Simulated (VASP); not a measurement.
# A VASP study of CoO (PBEsol + U): structure first, properties next, part 5 of 7

How well does PBEsol + U reproduce what experiment finds for CoO? The cell is relaxed first, and properties follow on it. The start is a cell from a database of measured crystal structures.

VASP 6.6.1, plane waves and PAW; the level of theory is named at each step.

Still holding for the runs below: The cell holds one magnetic atom, so no antiferromagnetic order fits into it.

So far. Step 5 (Band structure (PBEsol + U)): Spin up: The path shows an indirect gap of 2.04 eV (valence top at L, conduction bottom at Γ). The least direct gap is 4.50 eV. Spin down: of the bands kept, 2 cross the Fermi level on this path. Step 6 (Total and projected DOS (PBEsol + U)): The finer mesh and the other smearing move the Fermi level by -0.00 eV from the 11×11×11 run, a small shift, which tests the Fermi level alone. The relaxed cell has a = 4.175 Å (conventional setting).

## (7) Zone-centre phonons (PBEsol + U)

Level of this step: PBEsol, DFT+U (Co d 4 eV), spin-polarised from a ferromagnetic start; plane waves and PAW (Co, O) (VASP).

Zone-centre modes test whether the atoms sit at a minimum within this cell. IBRION = 6 takes the force constants from differences of forces between displaced cells, so the forces must be tight.

File INCAR:

```
SYSTEM = CoO
PREC = Accurate
ENCUT = 520
EDIFF = 1E-08
NELM = 100
ISMEAR = 1
SIGMA = 0.2
LREAL = .FALSE.
ALGO = Normal
GGA = PS
NBANDS = 14
ISPIN = 2
MAGMOM = 2.742 0.257
LDAU = .TRUE.
LDAUTYPE = 2
LDAUL = 2 -1
LDAUU = 4 0
LDAUJ = 0 0
LDAUPRINT = 1
LASPH = .TRUE.
LMAXMIX = 4
LORBIT = 11
LWAVE = .FALSE.
LCHARG = .FALSE.
KPAR = 2
IBRION = 6
NFREE = 2
POTIM = 0.015
ISIF = 2
NSW = 1
```

File POSCAR:

```
CoO
1.0
    0.0000000000      2.0872770755      2.0872770755
    2.0872770755      0.0000000000      2.0872770755
    2.0872770755      2.0872770755      0.0000000000
Co O
1 1
Direct
    0.0000000000      0.0000000000      0.0000000000
    0.5000000000      0.5000000000      0.5000000000
```

File KPOINTS:

```
Automatic mesh
0
Gamma
16 16 16
0 0 0
```

The projector-augmented-wave data sets are Co and O (PBE family, release 64).

The run is started by

```
$ mpirun -np 2 vasp_std
```

The log of the run:

```text
[... set-up lines as in an earlier step ...]
 entering main loop
       N       E                     dE             d eps       ncg     rms          rms(c)
DAV:   1     0.812641205240E+02    0.81264E+02   -0.71597E+03  8288   0.127E+03
DAV:   2    -0.861691175202E+01   -0.89881E+02   -0.78557E+02  9032   0.259E+02
DAV:   3    -0.135349799810E+02   -0.49181E+01   -0.48487E+01  8996   0.695E+01
DAV:   4    -0.135888910462E+02   -0.53911E-01   -0.53891E-01  9394   0.695E+00
DAV:   5    -0.135902381686E+02   -0.13471E-02   -0.13471E-02  9354   0.112E+00    0.167E+01
DAV:   6    -0.121256257136E+02    0.14646E+01   -0.16724E+01  9696   0.808E+01    0.179E+01
DAV:   7    -0.118189360505E+02    0.30669E+00   -0.29437E+00  8580   0.441E+01    0.895E+00
DAV:   8    -0.118616945847E+02   -0.42759E-01   -0.23291E-01  9088   0.854E+00    0.518E+00
DAV:   9    -0.118747975151E+02   -0.13103E-01   -0.10968E-01 11408   0.630E+00    0.105E+00
DAV:  10    -0.118725335165E+02    0.22640E-02   -0.21731E-02  9934   0.375E+00    0.198E-01
DAV:  11    -0.118723112710E+02    0.22225E-03   -0.41306E-03 11186   0.108E+00    0.737E-02
DAV:  12    -0.118723589446E+02   -0.47674E-04   -0.26638E-04  8654   0.191E-01    0.430E-02
DAV:  13    -0.118723784442E+02   -0.19500E-04   -0.89198E-05 11770   0.187E-01    0.251E-02
DAV:  14    -0.118723838816E+02   -0.54374E-05   -0.16937E-05 10172   0.784E-02    0.947E-03
DAV:  15    -0.118723839103E+02   -0.28658E-07   -0.17109E-06  8666   0.121E-02    0.649E-03
DAV:  16    -0.118723838882E+02    0.22093E-07   -0.35091E-07  9824   0.865E-03    0.129E-03
DAV:  17    -0.118723838730E+02    0.15172E-07   -0.73188E-08  9876   0.359E-03    0.833E-04
DAV:  18    -0.118723838741E+02   -0.11139E-08   -0.10941E-08  4338   0.222E-03
   1 F= -.11872384E+02 E0= -.11868136E+02  d E =-.127438E-01  mag=     3.0050
 Found     2 degrees of freedom:
 Finite differences POTIM= 0.01500 DOF=   2
 bond charge predicted
       N       E                     dE             d eps       ncg     rms          rms(c)
DAV:   1    -0.118656778153E+02    0.67061E-02   -0.88593E-01 19700   0.626E+00    0.634E-01
DAV:   2    -0.118709309882E+02   -0.52532E-02   -0.11069E-02 19946   0.101E+00    0.315E-01
DAV:   3    -0.118729790908E+02   -0.20481E-02   -0.54818E-03 26206   0.377E-01    0.319E-01
DAV:   4    -0.118719024100E+02    0.10767E-02   -0.29971E-03 26912   0.251E-01    0.138E-01
DAV:   5    -0.118717247101E+02    0.17770E-03   -0.91174E-04 25964   0.147E-01    0.499E-02
DAV:   6    -0.118717377480E+02   -0.13038E-04   -0.55632E-05 23424   0.498E-02    0.958E-03
DAV:   7    -0.118717384854E+02   -0.73743E-06   -0.13994E-06 20678   0.113E-02    0.445E-03
DAV:   8    -0.118717384202E+02    0.65256E-07   -0.35904E-07 22502   0.406E-03    0.234E-03
DAV:   9    -0.118717384370E+02   -0.16856E-07   -0.45809E-08 20362   0.266E-03    0.469E-04
DAV:  10    -0.118717384436E+02   -0.65488E-08   -0.66922E-09 12562   0.137E-03
   2 F= -.11871738E+02 E0= -.11867490E+02  d E =-.127456E-01  mag=     3.0050
[...]
3 F= -.11871738E+02 E0= -.11867490E+02  d E =-.127456E-01  mag=     3.0050
[...]
4 F= -.11871735E+02 E0= -.11867487E+02  d E =-.127456E-01  mag=     3.0050
 Finite differences progress:
  Degree of freedom:   2/  2
  Displacement:        1/  2
  Total:               3/  4
 bond charge predicted
       N       E                     dE             d eps       ncg     rms          rms(c)
DAV:   1    -0.118676596881E+02    0.40756E-02   -0.34516E+00 19544   0.147E+01    0.293E-01
DAV:   2    -0.118719935192E+02   -0.43338E-02   -0.48092E-02 20090   0.216E+00    0.164E-01
DAV:   3    -0.118717655250E+02    0.22799E-03   -0.79056E-04 23298   0.313E-01    0.135E-01
DAV:   4    -0.118722903425E+02   -0.52482E-03   -0.28743E-03 22220   0.301E-01    0.213E-01
DAV:   5    -0.118722773780E+02    0.12965E-04   -0.40299E-05 20780   0.593E-02    0.212E-01
DAV:   6    -0.118719639241E+02    0.31345E-03   -0.39008E-04 22490   0.110E-01    0.149E-01
DAV:   7    -0.118717486093E+02    0.21531E-03   -0.83575E-04 25908   0.144E-01    0.624E-02
DAV:   8    -0.118717366449E+02    0.11964E-04   -0.17685E-04 27318   0.705E-02    0.451E-02
DAV:   9    -0.118717398873E+02   -0.32423E-05   -0.39901E-06 20264   0.183E-02    0.377E-02
DAV:  10    -0.118717381243E+02    0.17630E-05   -0.94113E-07 22854   0.849E-03    0.308E-02
DAV:  11    -0.118717364335E+02    0.16908E-05   -0.37149E-06 21680   0.145E-02    0.177E-02
DAV:  12    -0.118717360841E+02    0.34944E-06   -0.25189E-07 21002   0.490E-03    0.144E-02
DAV:  13    -0.118717358393E+02    0.24473E-06   -0.67651E-08 20840   0.227E-03    0.124E-02
DAV:  14    -0.118717355377E+02    0.30161E-06   -0.18843E-07 21162   0.398E-03    0.846E-03
DAV:  15    -0.118717353578E+02    0.17995E-06   -0.15930E-07 21348   0.378E-03    0.465E-03
DAV:  16    -0.118717352973E+02    0.60455E-07   -0.41867E-08 20234   0.196E-03    0.272E-03
DAV:  17    -0.118717352730E+02    0.24373E-07   -0.87888E-09 10218   0.101E-03    0.173E-03
DAV:  18    -0.118717352570E+02    0.15919E-07   -0.11761E-08 10678   0.111E-03    0.667E-04
DAV:  19    -0.118717352509E+02    0.61596E-08   -0.48104E-09 10018   0.720E-04
   5 F= -.11871735E+02 E0= -.11867487E+02  d E =-.127456E-01  mag=     3.0050
 Finite differences progress:
  Degree of freedom:   2/  2
  Displacement:        2/  2
  Total:               4/  4
```

Run time: 8.1 min. Hardware: 2 MPI ranks of AMD EPYC 7R43, shared host; peak memory 0.68 GiB; 16 min of CPU time.

Parts of OUTCAR (step 7):

```text
   k-points           NKPTS =    145   k-points in BZ     NKDIM =    145   number of bands    NBANDS=     14

   NELECT =      15.0000    total number of electrons

atom =   1  type =  1  l = 2

 onsite density matrix

spin component  1

  0.9714 -0.0000 -0.0000  0.0000 -0.0000
 -0.0000  0.9713 -0.0000  0.0000  0.0000
 -0.0000 -0.0000  1.0242  0.0000 -0.0000
  0.0000  0.0000  0.0000  0.9714 -0.0000
 -0.0000  0.0000 -0.0000 -0.0000  1.0243

spin component  2

  0.6546 -0.0000  0.0000 -0.0000  0.0000
 -0.0000  0.6546  0.0000  0.0000  0.0000
  0.0000  0.0000  0.1460 -0.0000 -0.0001
 -0.0000  0.0000 -0.0000  0.6546 -0.0000
  0.0000  0.0000 -0.0001 -0.0000  0.1460

 occupancies and eigenvectors

  o =  0.1459  v =  0.0000  0.0000  0.0000  0.0000  0.0000  0.0000  0.0000  0.8660 -0.0000  0.5000      0.0000  0.0000  0.0000  0.0000  0.0000  0.0000  0.0000  0.0000  0.0000  0.0000
  o =  0.1461  v =  0.0000  0.0000  0.0000  0.0000  0.0000  0.0000 -0.0000  0.5000 -0.0000 -0.8660      0.0000  0.0000  0.0000  0.0000  0.0000  0.0000  0.0000  0.0000  0.0000  0.0000
  o =  0.6546  v =  0.0000  0.0000  0.0000  0.0000  0.0000  0.0000 -0.0000  0.0000  1.0000 -0.0000      0.0000  0.0000  0.0000  0.0000  0.0000  0.0000  0.0000  0.0000  0.0000  0.0000
  o =  0.6546  v =  0.0000  0.0000  0.0000  0.0000  0.0000  1.0000  0.0000  0.0000  0.0000  0.0000      0.0000  0.0000  0.0000  0.0000  0.0000  0.0000  0.0000  0.0000  0.0000  0.0000
  o =  0.6546  v =  0.0000  0.0000  0.0000  0.0000  0.0000  0.0000 -1.0000  0.0000 -0.0000  0.0000      0.0000  0.0000  0.0000  0.0000  0.0000  0.0000  0.0000  0.0000  0.0000  0.0000
  o =  0.9713  v =  0.0000 -1.0000 -0.0000 -0.0000 -0.0000  0.0000  0.0000  0.0000  0.0000  0.0000      0.0000  0.0000  0.0000  0.0000  0.0000  0.0000  0.0000  0.0000  0.0000  0.0000
  o =  0.9714  v =  1.0000  0.0000  0.0000  0.0000  0.0000  0.0000  0.0000  0.0000  0.0000  0.0000      0.0000  0.0000  0.0000  0.0000  0.0000  0.0000  0.0000  0.0000  0.0000  0.0000
  o =  0.9714  v =  0.0000  0.0000  0.0000 -1.0000 -0.0000  0.0000  0.0000  0.0000  0.0000  0.0000      0.0000  0.0000  0.0000  0.0000  0.0000  0.0000  0.0000  0.0000  0.0000  0.0000
  o =  1.0242  v =  0.0000 -0.0000  0.8660 -0.0000  0.5000  0.0000  0.0000  0.0000  0.0000  0.0000      0.0000  0.0000  0.0000  0.0000  0.0000  0.0000  0.0000  0.0000  0.0000  0.0000
  o =  1.0243  v =  0.0000 -0.0000 -0.5000 -0.0000  0.8660  0.0000  0.0000  0.0000  0.0000  0.0000      0.0000  0.0000  0.0000  0.0000  0.0000  0.0000  0.0000  0.0000  0.0000  0.0000

 E-fermi :   8.0652

 spin component 1
 k-point     1 :       0.0000    0.0000    0.0000
  band No.  band energies     occupation
    ...
      5       3.4853      1.00000
      6       3.4877      1.00000
      7       5.4505      1.00000
      8       5.4505      1.00000
      9       5.4531      1.00000
     10       9.9477     -0.00000
     11      25.4918      0.00000
     12      25.8380      0.00000
     13      25.8380      0.00000
     14      25.8430      0.00000

 k-point     2 :       0.0625    0.0000    0.0000
  band No.  band energies     occupation
    ...
      5       3.4950      1.00000
      6       3.4967      1.00000
      7       5.2682      1.00000
      8       5.6141      1.00000
      9       5.6170      1.00000
     10      10.2467     -0.00000
     11      24.0977      0.00000
     12      25.8064      0.00000
     13      25.8069      0.00000
     14      27.0949      0.00000

  Total        0.0300788      0.0224296      0.0224296      0.0000000      0.0000000      0.0000000
  in kB        2.6497259      1.9758840      1.9758840      0.0000000      0.0000000      0.0000000
  external PRESSURE =       2.2004979 kB  Pullay stress =       0.0000000 kB

 POSITION                                       TOTAL-FORCE (eV/Angst)
 -----------------------------------------------------------------------------------
      0.00000      0.00000      0.00000        -0.080283      0.000000      0.000000
      2.07228      2.08728      2.08728         0.080283      0.000000      0.000000
 -----------------------------------------------------------------------------------
    total drift:                                0.000160     -0.000001     -0.000001

  FREE ENERGIE OF THE ION-ELECTRON SYSTEM (eV)
  ---------------------------------------------------
  free  energy   TOTEN  =       -11.8717352509 eV

  energy  without entropy=      -11.8589896438  energy(sigma->0) =      -11.86748672

 Eigenvectors and eigenvalues of the dynamical matrix
 ----------------------------------------------------

   1 f  =   10.191869 THz    64.037402 2PiTHz  339.964158 cm-1    42.150165 meV
             X         Y         Z           dx          dy          dz
      0.000000  0.000000  0.000000    -0.461697    0.000000    0.000000
      2.087277  2.087277  2.087277     0.887038    0.000000    0.000000

   2 f  =   10.191869 THz    64.037402 2PiTHz  339.964158 cm-1    42.150165 meV
             X         Y         Z           dx          dy          dz
      0.000000  0.000000  0.000000     0.000000    0.461697    0.000000
      2.087277  2.087277  2.087277     0.000000   -0.887038    0.000000

   3 f  =   10.191869 THz    64.037402 2PiTHz  339.964158 cm-1    42.150165 meV
             X         Y         Z           dx          dy          dz
      0.000000  0.000000  0.000000     0.000000    0.000000   -0.461697
      2.087277  2.087277  2.087277     0.000000    0.000000    0.887038

   4 f/i=    0.004474 THz     0.028109 2PiTHz    0.149227 cm-1     0.018502 meV
             X         Y         Z           dx          dy          dz
      0.000000  0.000000  0.000000     0.000000   -0.887038    0.000000
      2.087277  2.087277  2.087277     0.000000   -0.461697    0.000000

   5 f/i=    0.004474 THz     0.028109 2PiTHz    0.149227 cm-1     0.018502 meV
             X         Y         Z           dx          dy          dz
      0.000000  0.000000  0.000000     0.000000    0.000000    0.887038
      2.087277  2.087277  2.087277     0.000000    0.000000    0.461697

   6 f/i=    0.004474 THz     0.028109 2PiTHz    0.149227 cm-1     0.018502 meV
             X         Y         Z           dx          dy          dz
      0.000000  0.000000  0.000000    -0.887038    0.000000    0.000000
      2.087277  2.087277  2.087277    -0.461697    0.000000    0.000000

 ELASTIC MODULI CONTR FROM IONIC RELAXATION (kBar)
 Direction    XX          YY          ZZ          XY          YZ          ZX
 --------------------------------------------------------------------------------
 XX           0.0000      0.0000      0.0000      0.0000      0.0000      0.0000
 YY           0.0000      0.0000      0.0000      0.0000      0.0000      0.0000
 ZZ           0.0000      0.0000      0.0000      0.0000      0.0000      0.0000
 XY           0.0000      0.0000      0.0000      0.0000      0.0000      0.0000
 YZ           0.0000      0.0000      0.0000      0.0000      0.0000      0.0000
 ZX           0.0000      0.0000      0.0000      0.0000      0.0000      0.0000
 --------------------------------------------------------------------------------

 magnetization (x)
# of ion       s       p       d       tot
------------------------------------------
    1        0.021   0.019   2.704   2.744
    2        0.025   0.235   0.000   0.259
--------------------------------------------------
tot          0.045   0.254   2.704   3.003

[... 7 parts as in an earlier step ...]

[... 14 further parts left out ...]
```

CONTCAR:

```
CoO
   1.00000000000000
     0.0000000000000000    2.0872770754999999    2.0872770754999999
     2.0872770754999999    0.0000000000000000    2.0872770754999999
     2.0872770754999999    2.0872770754999999    0.0000000000000000
  Co              O
     1     1
Direct
     0.0000000000000000    0.0000000000000000    0.0000000000000000
     0.5035931980895270    0.4964068019104730    0.4964068019104730
```

The last energy, forces, stress and levels in OUTCAR belong to the last displaced cell, not to the cell of POSCAR.

Numbers from this step:

- bands: 14
- pressure of the cell: 0.1851 GPa
- largest force of the cell: 0 eV/Å

The modes at Γ (shares of kinetic energy by element, %):

| mode | frequency (cm⁻¹) | symmetry | Co % | O % |
| --- | --- | --- | --- | --- |
| 1 | -0.1 | acoustic | 79 | 21 |
| 2 | -0.1 | acoustic | 79 | 21 |
| 3 | -0.1 | acoustic | 79 | 21 |
| 4 | 340.0 | T1u | 21 | 79 |
| 5 | 340.0 | T1u | 21 | 79 |
| 6 | 340.0 | T1u | 21 | 79 |

Displacements in mode 4 (340.0 cm⁻¹), the largest set to 1:
```
Co1  0.00  0.00 -0.27
O2   0.00  0.00  1.00
```

The three acoustic modes lie within 0.1 cm⁻¹ of zero, and all others are real. By the characters of their eigenvectors the optical modes sort into (cm⁻¹) infrared active: T1u 340.

(Part 5 of 7 ends here.)

[Lines on the potential files, build, host, timing and source positions are cut from VASP's logs without a mark.]

[Logs are printed without paths, hosts, clocks, repeated set-up lines and the standing remarks that a program may print on its own settings, such as how far it seeks lower states.]

[Hosts, paths, dates, database ids (printed as entryN), source tags and the programs' standing remarks are cut or masked in the printed files.]

[A measured line is paired with the nearest computed mode of its activity, which favours agreement.]

[In band tables of VASP the shares of atoms and orbitals are scaled to a sum of 1 inside the atoms' spheres.]
